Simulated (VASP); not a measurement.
# MnPbO3 (Pm-3m) in VASP: single point with PBEsol

Aim: the single point of MnPbO3 with PBEsol.

All numbers are computed with VASP 6.6.1; they aren't measurements. Logs are shortened: lines on timing, memory, paths and dates and some standing lists are left out, and cuts for length are marked.

### Step 1. The cell of the first run

The structure is cubic, space group Pm-3m (No. 221). Conventional cell: a = 3.915 Å, b = 3.915 Å, c = 3.915 Å, α = 90.00°, β = 90.00°, γ = 90.00°. Mn (site symmetry m-3m) has 6 O at 1.96 Å within 2.6 Å. Pb (site symmetry m-3m) has 12 O at 2.77 Å and 8 Mn at 3.39 Å within 3.6 Å. Within 2.6 Å of O (site symmetry 4/mmm) lie 2 Mn at 1.96 Å.

### Step 2. Single point, PBEsol, collinear spin, ferromagnetic start

Contents of INCAR:

```
SYSTEM = MnPbO3
PREC     = Accurate       ! precision mode
ENCUT    = 700            ! plane-wave cutoff, eV
EDIFF    = 1E-6           ! SCF threshold, eV
ISMEAR   = -1             ! smearing method
SIGMA    = 0.15           ! smearing width, eV
LREAL    = .FALSE.        ! projectors in reciprocal space
LASPH    = .TRUE.         ! aspherical terms in the spheres
NELM     = 200            ! most SCF steps
ALGO     = Normal         ! electronic algorithm
ISIF     = 2              ! what is computed and relaxed
LWAVE    = .FALSE.        ! write WAVECAR
LCHARG   = .FALSE.        ! write CHGCAR
ISPIN    = 2              ! spin polarisation
MAGMOM   = 2.8 0 0 0 0    ! initial moments
LORBIT   = 11             ! projections on sites
LMAXMIX  = 4              ! l up to which the mixer works
GGA      = PS             ! functional
NBANDS   = 36             ! bands
GGA_COMPAT= .FALSE.
```

Contents of KPOINTS:

```
Automatic mesh
0
G
  2 2 2
  0 0 0
```

Contents of POSCAR:

```
MnPbO3
1.0
    3.9146330000      0.0000000000      0.0000000000
    0.0000000000      3.9146330000      0.0000000000
    0.0000000000      0.0000000000      3.9146330000
Mn Pb O
1 1 3
Direct
    0.5000000000      0.5000000000      0.5000000000
    0.0000000000      0.0000000000      0.0000000000
    0.0000000000      0.5000000000      0.5000000000
    0.5000000000      0.0000000000      0.5000000000
    0.5000000000      0.5000000000      0.0000000000
```

Potentials or basis: VASP PAW PBE potentials, release 64 (Mn_sv, Pb_d, O).

Launch:

```
$ cat potpaw_PBE.64/Mn_sv/POTCAR potpaw_PBE.64/Pb_d/POTCAR potpaw_PBE.64/O/POTCAR > POTCAR
$ mpirun -np 1 vasp_std > vasp.out
```

OUTCAR:

```text
SYSTEM = MnPbO3
   PREC = Accurate
   ENCUT = 700
   EDIFF = 1E-6
   ISMEAR = -1
   LREAL = .FALSE.
   LASPH = .TRUE.
   NELM = 200
   ISIF = 2
   ISPIN = 2
   LORBIT = 11
   GGA = PS

 ion  position               nearest neighbor table
   1  0.500  0.500  0.500-   3 1.96   4 1.96   5 1.96   5 1.96   4 1.96   3 1.96   2 3.39   2 3.39
                             2 3.39   2 3.39   2 3.39   2 3.39   2 3.39   2 3.39
   2  0.000  0.000  0.000-   3 2.77   4 2.77   5 2.77   3 2.77   4 2.77   3 2.77   5 2.77   3 2.77
                             4 2.77   5 2.77   4 2.77   5 2.77   1 3.39   1 3.39   1 3.39   1 3.39
   3  0.000  0.500  0.500-   1 1.96   1 1.96   2 2.77   2 2.77   2 2.77   2 2.77
   4  0.500  0.000  0.500-   1 1.96   1 1.96   2 2.77   2 2.77   2 2.77   2 2.77
   5  0.500  0.500  0.000-   1 1.96   1 1.96   2 2.77   2 2.77   2 2.77   2 2.77

  LATTYP: Found a simple cubic cell.
 ALAT       =     3.9146330000

  Lattice vectors:

 A1 = (   3.9146330000,   0.0000000000,   0.0000000000)
 A2 = (   0.0000000000,   3.9146330000,   0.0000000000)
 A3 = (   0.0000000000,   0.0000000000,   3.9146330000)

Analysis of symmetry for initial positions (statically):
=====================================================================
 Subroutine PRICEL returns:
 Original cell was already a primitive cell.

 Routine SETGRP: Setting up the symmetry group for a
 simple cubic supercell.

 Subroutine GETGRP returns: Found 48 space group operations
 (whereof 48 operations were pure point group operations)
 out of a pool of 48 trial point group operations.

The static configuration has the point symmetry O_h .

Analysis of symmetry for dynamics (positions and initial velocities):
=====================================================================
 Subroutine PRICEL returns:
 Original cell was already a primitive cell.

 Routine SETGRP: Setting up the symmetry group for a
 simple cubic supercell.

 Subroutine GETGRP returns: Found 48 space group operations
 (whereof 48 operations were pure point group operations)
 out of a pool of 48 trial point group operations.

The dynamic configuration has the point symmetry O_h .

Analysis of structural, dynamic, and magnetic symmetry:
=====================================================================
 Subroutine PRICEL returns:
 Original cell was already a primitive cell.

 Routine SETGRP: Setting up the symmetry group for a
 simple cubic supercell.

 Subroutine GETGRP returns: Found 48 space group operations
 (whereof 48 operations were pure point group operations)
 out of a pool of 48 trial point group operations.

The overall configuration has the point symmetry O_h .

 Subroutine INISYM returns: Found 48 space group operations
 (whereof 48 operations are pure point group operations),
 and found     1 'primitive' translations

----------------------------------------------------------------------------------------

                                     Primitive cell

  volume of cell :      59.9892

  direct lattice vectors                    reciprocal lattice vectors
     3.914633000  0.000000000  0.000000000     0.255451788  0.000000000  0.000000000
     0.000000000  3.914633000  0.000000000     0.000000000  0.255451788  0.000000000
     0.000000000  0.000000000  3.914633000     0.000000000  0.000000000  0.255451788

  length of vectors
     3.914633000  3.914633000  3.914633000     0.255451788  0.255451788  0.255451788

  position of ions in fractional coordinates (direct lattice)
     0.500000000  0.500000000  0.500000000
     0.000000000  0.000000000  0.000000000
     0.000000000  0.500000000  0.500000000
     0.500000000  0.000000000  0.500000000
     0.500000000  0.500000000  0.000000000

  ion indices of the primitive-cell ions
   primitive index   ion index
                 1           1
                 2           2
                 3           3
                 4           4
                 5           5

----------------------------------------------------------------------------------------

 KPOINTS: Automatic mesh

Automatic generation of k-mesh.
 Grid dimensions read from file:
 generate k-points for:    2    2    2

 Generating k-lattice:

  Cartesian coordinates                     Fractional coordinates (reciprocal lattice)
     0.127725894  0.000000000  0.000000000     0.500000000  0.000000000  0.000000000
     0.000000000  0.127725894  0.000000000     0.000000000  0.500000000  0.000000000
     0.000000000  0.000000000  0.127725894     0.000000000  0.000000000  0.500000000

  Length of vectors
     0.127725894  0.127725894  0.127725894

  Shift w.r.t. Gamma in fractional coordinates (k-lattice)
     0.000000000  0.000000000  0.000000000

 Subroutine IBZKPT returns following result:
 ===========================================

 Found      4 irreducible k-points:

 Following reciprocal coordinates:
            Coordinates               Weight
  0.000000  0.000000  0.000000      1.000000
  0.500000  0.000000  0.000000      3.000000
  0.500000  0.500000  0.000000      3.000000
  0.500000  0.500000  0.500000      1.000000
   k-points           NKPTS =      4   k-points in BZ     NKDIM =      4   number of bands    NBANDS=     36
   number of dos      NEDOS =    301   number of ions     NIONS =      5
   total plane-waves  NPLWV =  46656
   dimension x,y,z NGX =    36 NGY =   36 NGZ =   36
   dimension x,y,z NGXF=    72 NGYF=   72 NGZF=   72
   ions per type =               1   1   3
   NGX,Y,Z   is equivalent  to a cutoff of  15.29, 15.29, 15.29 a.u.
   NGXF,Y,Z  is equivalent  to a cutoff of  30.58, 30.58, 30.58 a.u.
 SYSTEM =  MnPbO3
   PREC   = accura    normal or accurate (medium, high low for compatibility)
   ISTART =      0    job   : 0-new  1-cont  2-samecut
   ICHARG =      2    charge: 1-file 2-atom 10-const
   ISPIN  =      2    spin polarized calculation?
   LNONCOLLINEAR =      F non collinear calculations
   LSORBIT =      F    spin-orbit coupling
   LASPH  =      T    aspherical Exc in radial PAW
   ENCUT  =  700.0 eV  51.45 Ry    7.17 a.u.   8.44  8.44  8.44*2*pi/ulx,y,z
   NELM   =    200;   NELMIN=  2; NELMDL= -5     # of ELM steps
   EDIFF  = 0.1E-05   stopping-criterion for ELM
   LREAL  =      F    real-space projection
   EDIFFG = 0.1E-04   stopping-criterion for IOM
   NSW    =      0    number of steps for IOM
   IBRION =     -1    ionic relax: 0-MD 1-quasi-New 2-CG
   NFREE  =      0    steps in history (QN), initial steepest desc. (CG)
   ISIF   =      2    stress and relaxation
   ISYM   =      2    0-nonsym 1-usesym 2-fastsym
   POTIM  = 0.5000    time-step for ionic-motion
   TEBEG  =    0.0;   TEEND  =   0.0 temperature during run
   PSTRESS=    0.0 pullay stress
   NELECT =      47.0000    total number of electrons
   NUPDOWN=      -1.0000    fix difference up-down
   EMIN   =  10.00;   EMAX   =-10.00  energy-range for DOS
   EFERMI =   0.00;   METHOD = LEGACY
   ISMEAR =    -1;   SIGMA  =   0.15  broadening in eV -4-tet -1-fermi 0-gaus
   EFERMI_NEDOS =   21; number of points for ismear=-14 and -15
   IALGO  =     38    algorithm
   IMIX   =      4    mixing-type and parameters
     AMIX     =   0.40;   BMIX     =  1.00
     AMIX_MAG =   1.60;   BMIX_MAG =  1.00
  volume/ion in A,a.u.               =      12.00        80.97
  Fermi-wavevector in a.u.,A,eV,Ry     =   1.509210  2.851994 30.990200  2.277715
  Thomas-Fermi vector in A             =   2.619562
   LORBIT       =     11    0 simple, 1 ext, 2 COOP (PROOUT), +10 PAW based schemes
   GGA     = PS    functional components
   LHFCALC =     F    Hartree Fock is set to
   AEXX    =    0.0000 exact exchange contribution
   IVDW    =     0    specifies the selected vdW correction
   LEPSILON=     F    determine dielectric tensor
   LRPA    =     F    only Hartree local field effects (RPA)
 spin polarized calculation
  energy-cutoff  :      700.00
  volume of cell :       59.99
 maximum number of plane-waves:      2560
 NGX is ok and might be reduce to    36
   NGX = 17   NGY = 17   NGZ = 17

 number of electron      47.0000004 magnetization       3.3202372

 Free energy of the ion-electron system (eV)
  ---------------------------------------------------
  ext. energy  EPLUGINS =         0.00000000
  ---------------------------------------------------
  free energy    TOTEN  =       -35.86785678 eV

  energy without entropy =      -35.64387197  energy(sigma->0) =      -35.75586437

 E-fermi :   6.7267     XC(G=0): -11.9578

 val. band max:        6.6204109295   @ k =   0.5000   0.0000   0.0000
 cond. band min:       6.8320630733   @ k =   0.5000   0.5000   0.0000
 fundamental gap:      0.2116521438
 Fermi energy:         6.7267281545

 spin component 1

 k-point     1 :       0.0000    0.0000    0.0000
  band No.  band energies     occupation
      1     -74.6107      1.00000
      2     -43.4086      1.00000
      3     -43.4086      1.00000
      4     -43.4086      1.00000
      5     -11.7657      1.00000
      6     -10.3000      1.00000
[... 27 lines left out ...]
     34      21.2144      0.00000
     35      21.2144      0.00000

 k-point     2 :       0.5000    0.0000    0.0000
  band No.  band energies     occupation
      1     -74.6106      1.00000
      2     -43.4125      1.00000
      3     -43.4084      1.00000
      4     -43.4084      1.00000
      5     -11.1127      1.00000
      6     -10.4980      1.00000
[... 27 lines left out ...]
     34      21.2714      0.00000
     35      21.2714      0.00000

 k-point     3 :       0.5000    0.5000    0.0000
  band No.  band energies     occupation
      1     -74.6105      1.00000
      2     -43.4122      1.00000
      3     -43.4122      1.00000
      4     -43.4081      1.00000
      5     -10.8382      1.00000
      6     -10.2373      1.00000
[... 27 lines left out ...]
     34      20.0188      0.00000
     35      20.9359      0.00000

 k-point     4 :       0.5000    0.5000    0.5000
  band No.  band energies     occupation
      1     -74.6105      1.00000
      2     -43.4120      1.00000
      3     -43.4120      1.00000
      4     -43.4120      1.00000
      5     -10.5162      1.00000
      6     -10.5162      1.00000
[... 27 lines left out ...]
     34      21.2574      0.00000
     35      25.3619      0.00000
 Fermi energy:         6.7267281545

 spin component 2

 k-point     1 :       0.0000    0.0000    0.0000
  band No.  band energies     occupation
      1     -71.0221      1.00000
      2     -39.9044      1.00000
      3     -39.9044      1.00000
      4     -39.9044      1.00000
      5     -11.6634      1.00000
      6     -10.2144      1.00000
[... 27 lines left out ...]
     34      21.7176      0.00000
     35      21.7176      0.00000

 k-point     2 :       0.5000    0.0000    0.0000
  band No.  band energies     occupation
      1     -71.0220      1.00000
      2     -39.9102      1.00000
      3     -39.9041      1.00000
      4     -39.9041      1.00000
      5     -11.0069      1.00000
      6     -10.4243      1.00000
[... 27 lines left out ...]
     34      21.5416      0.00000
     35      21.5416      0.00000

 k-point     3 :       0.5000    0.5000    0.0000
  band No.  band energies     occupation
      1     -71.0219      1.00000
      2     -39.9098      1.00000
      3     -39.9098      1.00000
      4     -39.9038      1.00000
      5     -10.7500      1.00000
      6     -10.1555      1.00000
[... 27 lines left out ...]
     34      20.3079      0.00000
     35      20.9897      0.00000

 k-point     4 :       0.5000    0.5000    0.5000
  band No.  band energies     occupation
      1     -71.0218      1.00000
      2     -39.9095      1.00000
      3     -39.9095      1.00000
      4     -39.9095      1.00000
      5     -10.4535      1.00000
      6     -10.4535      1.00000
[... 27 lines left out ...]
     34      21.6380      0.00000
     35      25.4086      0.00000
 [bands above 35 left out]

------------------------ aborting loop because EDIFF is reached ----------------------------------------

  FORCE on cell =-STRESS in cart. coord.  units (eV):
  Direction    XX          YY          ZZ          XY          YZ          ZX
  --------------------------------------------------------------------------------------
  -------------------------------------------------------------------------------------
  Total       -3.0759659     -3.0759659     -3.0759659     -0.0000000      0.0000000     -0.0000000
  in kB      -82.1521508    -82.1521508    -82.1521508     -0.0000000      0.0000000     -0.0000000
  external PRESSURE =     -82.1521508 kB  Pullay stress =       0.0000000 kB

 VOLUME and BASIS-vectors are now :
 -----------------------------------------------------------------------------
  energy-cutoff  :      700.00
  volume of cell :       59.99
      direct lattice vectors                 reciprocal lattice vectors
     3.914633000  0.000000000  0.000000000     0.255451788  0.000000000  0.000000000
     0.000000000  3.914633000  0.000000000     0.000000000  0.255451788  0.000000000
     0.000000000  0.000000000  3.914633000     0.000000000  0.000000000  0.255451788

 POSITION                                       TOTAL-FORCE (eV/Angst)
 -----------------------------------------------------------------------------------
      1.95732      1.95732      1.95732         0.000000      0.000000      0.000000
      0.00000      0.00000      0.00000         0.000000      0.000000      0.000000
      0.00000      1.95732      1.95732         0.000000      0.000000      0.000000
      1.95732      0.00000      1.95732         0.000000      0.000000      0.000000
      1.95732      1.95732      0.00000         0.000000      0.000000      0.000000
 -----------------------------------------------------------------------------------
    total drift:                                0.000000      0.000000      0.000000

  FREE ENERGIE OF THE ION-ELECTRON SYSTEM (eV)
  ---------------------------------------------------
  free  energy   TOTEN  =       -35.8678567796 eV

  energy  without entropy=      -35.6438719668  energy(sigma->0) =      -35.75586437

 total charge

# of ion       s       p       d       tot
------------------------------------------
    1        2.158   6.096   4.404  12.658
    2        1.470   0.347   9.866  11.683
    3        1.558   3.394   0.000   4.951
    4        1.558   3.394   0.000   4.951
    5        1.558   3.394   0.000   4.951
--------------------------------------------------
tot          8.301  16.624  14.270  39.196

 magnetization (x)

# of ion       s       p       d       tot
------------------------------------------
    1        0.007   0.013   3.030   3.051
    2       -0.021   0.009  -0.001  -0.013
    3        0.006   0.012   0.000   0.019
    4        0.006   0.012   0.000   0.019
    5        0.006   0.012   0.000   0.019
--------------------------------------------------
tot          0.005   0.059   3.029   3.093
```

It took 67 s on 1 thread of Intel Xeon 6975P-C (Granite Rapids), shared host; peak memory 0.24 GiB.

What came out:

```
Free energy                                           : -35.8679 eV
Pressure                                              : -8.2 GPa
Net moment                                            : 3.32 μB per cell
Site moments                                          : Mn +3.05; Pb -0.01; O +0.02 μB
Valence electrons inside the program's atomic spheres : Mn 12.66; Pb 11.68; O 4.95
```

Caveat: the k points lie up to 0.80 Å⁻¹ apart, too coarse for converged energies, forces and pressures; the PAW data sets were made with another functional, which shifts forces and pressure a little; spin-orbit coupling is left out, which moves the levels of the heavy elements; a cell with one magnetic atom can't hold antiferromagnetic order, which such compounds often take; semilocal functionals often make such compounds metallic where correlation or magnetic order opens a gap, which also shifts bond lengths. With open d or f shells a metallic result of PBEsol can be an artefact of self-interaction; +U or a hybrid may open a gap.
